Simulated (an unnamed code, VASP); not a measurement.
# WC: VASP beside the unnamed code, part 2 of 2

One calculation is typed for both programs; each brings its own data sets. How far apart do they land? The cell is taken from a series of runs on this material, whose earlier steps may have relaxed, scaled, displaced or heated it; both programs get it as it stands.

VASP 6.6.1 and the unnamed code.

So far. Step 2 (unnamed code: single point, PBEsol, pair 1): The run ends at a pressure of 0.07 GPa, with forces up to 0.23 eV/Å.

## Step 6: unnamed code: single point, PBEsol, pair 2

Level of this step: the unnamed code beside VASP: Kohn-Sham DFT, plane waves, PBEsol (unnamed code).

With cell and atoms fixed, the geometry can't cause a difference; cores, projectors, grids and the points listed under the comparison can.

The cell is taken from a series of runs on this material, whose earlier steps may have relaxed, scaled, displaced or heated it; both programs get it as it stands.

File input.yaml:

```yaml
crystal:
  lattice:
    - [0.0, 0.0, -4.3452637359]
    - [4.3452637359, 0.0, 0.0]
    - [2.1726318679, -4.3452637359, -2.1726318679]
  atoms:
    - { symbol: W, position: [0.5227822649, 0.4772177351, 0.0] }
    - { symbol: W, position: [-0.0227822649, 0.0227822649, 0.0] }
    - { symbol: W, position: [0.2727822649, 0.7727822649, 0.5] }
    - { symbol: W, position: [0.7272177351, 0.2272177351, 0.5] }
    - { symbol: C, position: [0.4794468238, -0.0205531762, 0.0] }
    - { symbol: C, position: [0.0205531762, 0.5205531762, 0.0] }
    - { symbol: C, position: [0.2294468238, 0.2705531762, 0.5] }
    - { symbol: C, position: [0.7705531762, 0.7294468238, 0.5] }
kpoints:
  mp_grid: { grid: [8, 8, 8] }
hamiltonian:
  xc: pbesol
scf:
  occupations: { method: methfessel_paxton, width: 0.15 }
output:
  forces: true
  stress: true
  eigenvalues: true
```

Run with:

```sh
$ dft run input.yaml --threads 4 --pin off --max-ram 7168MiB --backend cpu --events-out ev --progress --plain --runs-dir out
```

Numbers of over 12 decimals in the logs are rounded to 6 here.

The program printed:

```text
[...]
Crystal: 8 atoms, lattice volume = 82.044 Å³
Basis set: ecut = 420 eV, 1591 PW (Γ), exchange–correlation on 60×60×72 points (8 copies of the dense FFT grid, shifted against one another)
Bands: 44, of which v1, the nominal top of the filled ones, is band 36 counted from 1 (35 counted from 0)
Symmetry: 8 space group operations
[...]
k-points: 59 of 512 (time reversal used)
[...]
k-point 0: bands = [... 32 lower, 19.5423, 21.0682, 21.1815, 21.1815, 21.2149, 21.2563, 22.5035, 22.5855, ... 4 higher]
  k-point 1: bands = [... 32 lower, 19.4951, 19.4951, 21.0590, 21.5530, 21.5530, 21.7543, 22.2161, 22.8787, ... 4 higher]
  k-point 2: bands = [... 32 lower, 19.2953, 19.2953, 20.4486, 20.9149, 22.1536, 22.3670, 22.3670, 23.0842, ... 4 higher]
  k-point 58: bands = [... 32 lower, 21.8853, 22.0949, 22.4378, 22.4378, 23.0272, 23.3544, 23.3544, 23.5005, ... 4 higher]
[key lines of the parts left out:]
SCF converged after 6 iterations
Free energy (F): -42011.339563 eV
Fermi energy:    22.029966 eV
P = ⅓ Tr σ = 0.3673 GPa (3.673 kbar)
```

Wall time 4.2 s (4 threads of Arm Neoverse V2, shared host).

The run ends at a pressure of 0.37 GPa, with forces up to 0.23 eV/Å.

## Step 7: VASP: single point, PBEsol, pair 2

The same cell, functional, mesh and smearing now go to VASP, with its own data sets.

File INCAR:

```
SYSTEM = WC
PREC = Accurate
ENCUT = 600
EDIFF = 1E-06
NELM = 120
ISMEAR = 1
SIGMA = 0.15
LREAL = .FALSE.
ALGO = Normal
GGA = PS
NBANDS = 28
LASPH = .TRUE.
LORBIT = 11
LWAVE = .FALSE.
LCHARG = .FALSE.
ISIF = 2
GGA_COMPAT = .FALSE.
KPAR = 2
```

File POSCAR:

```
WC
1.0
    0.0000000000      0.0000000000     -4.3452637359
    4.3452637359      0.0000000000      0.0000000000
    2.1726318679     -4.3452637359     -2.1726318679
W C
4 4
Direct
    0.5227822649      0.4772177351      0.0000000000
    0.9772177351      0.0227822649      0.0000000000
    0.2727822649      0.7727822649      0.5000000000
    0.7272177351      0.2272177351      0.5000000000
    0.4794468238      0.9794468238      0.0000000000
    0.0205531762      0.5205531762      0.0000000000
    0.2294468238      0.2705531762      0.5000000000
    0.7705531762      0.7294468238      0.5000000000
```

File KPOINTS:

```
Automatic mesh
0
Gamma
8 8 8
0 0 0
```

PAW data sets: W and C (PBE family, release 64).

Run with:

```sh
$ mpirun -np 2 vasp_std
```

The program printed:

```text
[banner, memory and clock lines left out]
running    2 mpi-ranks, on    1 nodes
[...]
[... a notice as in an earlier step ...]

 LDA part: xc-table for (Slater+PW92), standard interpolation
 POSCAR, INCAR and KPOINTS ok, starting setup
[...]
entering main loop
       N       E                     dE             d eps       ncg     rms          rms(c)
DAV:   1     0.196470667949E+03    0.19647E+03   -0.20670E+04  3312   0.149E+03
DAV:   2    -0.773270310850E+02   -0.27380E+03   -0.26326E+03  3848   0.374E+02
DAV:   3    -0.104635318164E+03   -0.27308E+02   -0.26409E+02  4804   0.868E+01
DAV:   4    -0.105482991881E+03   -0.84767E+00   -0.84094E+00  4508   0.163E+01
[...]
DAV:  12    -0.922781448721E+02   -0.11064E-05   -0.31189E-05  4408   0.329E-02    0.912E-03
DAV:  13    -0.922781435548E+02    0.13172E-05   -0.13294E-05  4788   0.167E-02    0.294E-03
DAV:  14    -0.922781434315E+02    0.12334E-06   -0.51611E-07  2308   0.497E-03
   1 F= -.92278143E+02 E0= -.92275505E+02  d E =-.791656E-02
```

Hardware: 2 MPI ranks of Intel Xeon Platinum 8259CL at 2.50GHz (Skylake/Cascade Lake), shared host.

OUTCAR, selected parts (step 7):

```text
  Total        2.2161167     -3.6664592      2.2161167     -0.0000000      0.0000000      0.0000000
  in kB       43.2767643    -71.5993404     43.2767643     -0.0000000      0.0000000      0.0000000
  external PRESSURE =       4.9847294 kB  Pullay stress =       0.0000000 kB

 POSITION                                       TOTAL-FORCE (eV/Angst)
 -----------------------------------------------------------------------------------
      2.07364      0.00000     -2.27163         0.030613     -0.038090      0.030613
      0.09899      0.00000     -4.24627        -0.030613     -0.038090     -0.030613
      4.44426     -2.17263     -2.27163        -0.030613      0.038090      0.030613
      2.07364     -2.17263     -4.24627         0.030613      0.038090     -0.030613
      4.25595      0.00000     -2.08332         0.155702      0.037479     -0.155702
      2.26194      0.00000     -0.08931        -0.155702      0.037479      0.155702
      2.26194     -2.17263     -2.08332        -0.155702     -0.037479     -0.155702
      4.25595     -2.17263     -4.43457         0.155702     -0.037479      0.155702
 -----------------------------------------------------------------------------------
    total drift:                               -0.000000      0.000000      0.000000

  FREE ENERGIE OF THE ION-ELECTRON SYSTEM (eV)
  ---------------------------------------------------
  free  energy   TOTEN  =       -92.2781434315 eV

  energy  without entropy=      -92.2702268718  energy(sigma->0) =      -92.27550458

[... 2 parts as in an earlier step ...]

[... 1 further part left out ...]
[key lines of the parts left out:]
E-fermi :   9.6166
```

The run ends at a pressure of 0.50 GPa, with forces up to 0.22 eV/Å.

## Step 8: Comparison

What differs besides the data sets and the points named for the pairs above, as far as they apply: the data sets hold 72 valence electrons in the unnamed code (on its default PAW (the set named soft_2) files) and 40 in VASP. Total energies have different zeros and are not compared.

The two programs side by side:

```
      quantity  unnamed  VASP  difference
pressure (GPa)    0.37  0.50       -0.13
```

Forces (eV/Å; atoms numbered as in POSCAR):

```
atom         unnamed x, y, z            VASP x, y, z
  W1    0.070, -0.045, 0.070    0.031, -0.038, 0.031
  W2  -0.070, -0.045, -0.070  -0.031, -0.038, -0.031
  W3    -0.070, 0.045, 0.070    -0.031, 0.038, 0.031
  W4    0.070, 0.045, -0.070    0.031, 0.038, -0.031
  C5    0.160, 0.048, -0.160    0.156, 0.037, -0.156
  C6    -0.160, 0.048, 0.160    -0.156, 0.037, 0.156
  C7  -0.160, -0.048, -0.160  -0.156, -0.037, -0.156
  C8    0.160, -0.048, 0.160    0.156, -0.037, 0.156
```

The forces differ by 23 meV/Å r.m.s., which is 24.9 % of the r.m.s. force of 0.094 eV/Å (both taken over all components).

## Step 9: unnamed code: single point, PBEsol, pair 3

A single point takes one fixed geometry, so differences don't come from the geometry; what else differs is listed under the comparison.

The cell is taken from a series of runs on this material, whose earlier steps may have relaxed, scaled, displaced or heated it; both programs get it as it stands.

input.yaml, the sections that differ from step 6:

```yaml
crystal:
  lattice:
    - [0.0, 0.0, -4.3452637359]
    - [4.3452637359, 0.0, 0.0]
    - [2.1726318679, -4.3452637359, -2.1726318679]
  atoms:
    - { symbol: W, position: [0.5358007019, 0.4641992981, 0.0] }
    - { symbol: W, position: [-0.0358007019, 0.0358007019, 0.0] }
    - { symbol: W, position: [0.2858007019, 0.7858007019, 0.5] }
    - { symbol: W, position: [0.7141992981, 0.2141992981, 0.5] }
    - { symbol: C, position: [0.4677021517, -0.0322978483, 0.0] }
    - { symbol: C, position: [0.0322978483, 0.5322978483, 0.0] }
    - { symbol: C, position: [0.2177021517, 0.2822978483, 0.5] }
    - { symbol: C, position: [0.7822978483, 0.7177021517, 0.5] }
# kpoints, hamiltonian, scf, output: as in step 6
```

Run with:

```sh
$ dft run input.yaml --threads 4 --pin off --max-ram 7168MiB --backend cpu --events-out ev --progress --plain --runs-dir out
```

The program printed:

```text
[...]
Crystal: 8 atoms, lattice volume = 82.044 Å³
Basis set: ecut = 420 eV, 1591 PW (Γ), exchange–correlation on 60×60×72 points (8 copies of the dense FFT grid, shifted against one another)
Bands: 44, of which v1, the nominal top of the filled ones, is band 36 counted from 1 (35 counted from 0)
Symmetry: 8 space group operations
[...]
k-points: 59 of 512 (time reversal used)
[...]
k-point 0: bands = [... 32 lower, 19.5696, 20.9302, 21.0769, 21.2290, 21.2586, 21.2586, 22.3588, 22.3953, ... 4 higher]
  k-point 1: bands = [... 32 lower, 19.5413, 19.5413, 20.9147, 21.5828, 21.5828, 21.7252, 22.4876, 22.4880, ... 4 higher]
  k-point 2: bands = [... 32 lower, 19.4400, 19.4400, 20.2606, 21.0594, 22.3280, 22.3280, 22.7100, 23.3760, ... 4 higher]
  k-point 58: bands = [... 32 lower, 21.0754, 21.8466, 22.3423, 22.3423, 22.9738, 23.2704, 23.2745, 23.5111, ... 4 higher]
[key lines of the parts left out:]
SCF converged after 6 iterations
Free energy (F): -42011.003385 eV
Fermi energy:    21.847041 eV
P = ⅓ Tr σ = 1.9510 GPa (19.510 kbar)
```

It took 4.1 s on 4 threads of Arm Neoverse V2, shared host.

The run ends at a pressure of 1.95 GPa, with forces up to 1.4 eV/Å.

## Step 10: VASP: single point, PBEsol, pair 3

The same cell, functional, mesh and smearing now go to VASP, with its own data sets.

INCAR is that of step 7.

File POSCAR:

```
WC
1.0
    0.0000000000      0.0000000000     -4.3452637359
    4.3452637359      0.0000000000      0.0000000000
    2.1726318679     -4.3452637359     -2.1726318679
W C
4 4
Direct
    0.5358007019      0.4641992981      1.0000000000
    0.9641992981      0.0358007019      1.0000000000
    0.2858007019      0.7858007019      0.5000000000
    0.7141992981      0.2141992981      0.5000000000
    0.4677021517      0.9677021517      1.0000000000
    0.0322978483      0.5322978483      1.0000000000
    0.2177021517      0.2822978483      0.5000000000
    0.7822978483      0.7177021517      0.5000000000
```

KPOINTS is that of step 7.

Run with:

```sh
$ mpirun -np 2 vasp_std
```

The program printed:

```text
[... set-up lines as in an earlier step ...]
 entering main loop
       N       E                     dE             d eps       ncg     rms          rms(c)
DAV:   1     0.196330103126E+03    0.19633E+03   -0.20676E+04  3304   0.149E+03
DAV:   2    -0.771756715009E+02   -0.27351E+03   -0.26297E+03  3852   0.374E+02
DAV:   3    -0.103877335347E+03   -0.26702E+02   -0.25793E+02  4800   0.859E+01
DAV:   4    -0.104701450562E+03   -0.82412E+00   -0.81833E+00  4512   0.161E+01
[...]
DAV:  12    -0.919714871004E+02    0.11866E-05   -0.54218E-05  4296   0.458E-02    0.136E-02
DAV:  13    -0.919714865454E+02    0.55496E-06   -0.15832E-05  4816   0.184E-02    0.238E-03
DAV:  14    -0.919714861820E+02    0.36345E-06   -0.88170E-07  2280   0.590E-03
   1 F= -.91971486E+02 E0= -.91971219E+02  d E =-.800059E-03
```

From OUTCAR (step 10):

```text
  Total        4.1029921     -5.3676347      4.1029921     -0.0000000      0.0000000      0.0000000
  in kB       80.1240396   -104.8202309     80.1240396     -0.0000000      0.0000000      0.0000000
  external PRESSURE =      18.4759495 kB  Pullay stress =       0.0000000 kB

 POSITION                                       TOTAL-FORCE (eV/Angst)
 -----------------------------------------------------------------------------------
      2.01707      0.00000     -2.32820         0.902399     -0.096314      0.902399
      0.15556      0.00000     -4.18970        -0.902399     -0.096314     -0.902399
      4.50083     -2.17263     -2.32820        -0.902399      0.096314      0.902399
      2.01707     -2.17263     -4.18970         0.902399      0.096314     -0.902399
      4.20492      0.00000     -2.03229         0.537078      0.019059     -0.537078
      2.31297      0.00000     -0.14034        -0.537078      0.019059      0.537078
      2.31297     -2.17263     -2.03229        -0.537078     -0.019059     -0.537078
      4.20492     -2.17263     -4.48561         0.537078     -0.019059      0.537078
 -----------------------------------------------------------------------------------
    total drift:                               -0.000000     -0.000000      0.000000

  FREE ENERGIE OF THE ION-ELECTRON SYSTEM (eV)
  ---------------------------------------------------
  free  energy   TOTEN  =       -91.9714861820 eV

  energy  without entropy=      -91.9706861233  energy(sigma->0) =      -91.97121950

[... 2 parts as in an earlier step ...]

[... 1 further part left out ...]
[key lines of the parts left out:]
E-fermi :   9.4362
```

The run ends at a pressure of 1.85 GPa, with forces up to 1.3 eV/Å.

## Step 11: Comparison

What differs besides the data sets and the points named for the pairs above, as far as they apply: the data sets hold 72 valence electrons in the unnamed code (on its default PAW (the set named soft_2) files) and 40 in VASP. Total energies have different zeros and are not compared.

The two programs side by side:

```
      quantity  unnamed  VASP  difference
pressure (GPa)    1.95  1.85       +0.10
```

Forces (eV/Å; atoms numbered as in POSCAR):

```
atom         unnamed x, y, z            VASP x, y, z
  W1    0.985, -0.093, 0.985    0.902, -0.096, 0.902
  W2  -0.985, -0.093, -0.985  -0.902, -0.096, -0.902
  W3    -0.985, 0.093, 0.985    -0.902, 0.096, 0.902
  W4    0.985, 0.093, -0.985    0.902, 0.096, -0.902
  C5    0.553, 0.042, -0.553    0.537, 0.019, -0.537
  C6    -0.553, 0.042, 0.553    -0.537, 0.019, 0.537
  C7  -0.553, -0.042, -0.553  -0.537, -0.019, -0.537
  C8    0.553, -0.042, 0.553    0.537, -0.019, 0.537
```

The forces differ by 49 meV/Å r.m.s., which is 8.1 % of the r.m.s. force of 0.608 eV/Å (both taken over all components).

## Step 12: Results

| Property | Result |
| --- | --- |
| r.m.s. force difference (single point, PBEsol, pair 1) | 14 meV/Å |
| r.m.s. force difference (single point, PBEsol, pair 2) | 23 meV/Å |
| r.m.s. force difference (single point, PBEsol, pair 3) | 8.1 % of the r.m.s. force |

The r.m.s. force difference is 8.1 % of the r.m.s. force (single point, PBEsol, pair 3), beyond the 3 % picked in this series as the mark of a large difference. The data sets hold unlike numbers of valence electrons (72 in the unnamed code and 40 in VASP), so part of the differences may come from the potentials. Single point, PBEsol, pair 1, VASP with the data sets W_sv and C: r.m.s. force difference goes from 14 to 4.3 meV/Å; the difference in pressure goes from -0.22 to -1.1 GPa. What causes the difference of the single point, PBEsol, pair 2 pair stays open here. What causes the difference of the single point, PBEsol, pair 3 pair stays open here. 5 further pairs of this series are not shown here. How closely two codes agree says nothing of how well the functional describes the real material.

[Lines on the potential files, build, host, timing and source positions are cut from VASP's logs without a mark.]

[Logs are printed without paths, hosts, clocks, repeated set-up lines and the standing remarks that a program may print on its own settings, such as how far it seeks lower states.]

[Hosts, paths, dates, database ids (printed as entryN), source tags and the programs' standing remarks are cut or masked in the printed files.]

[VASP runs that did not converge can be left out without a line of their own.]
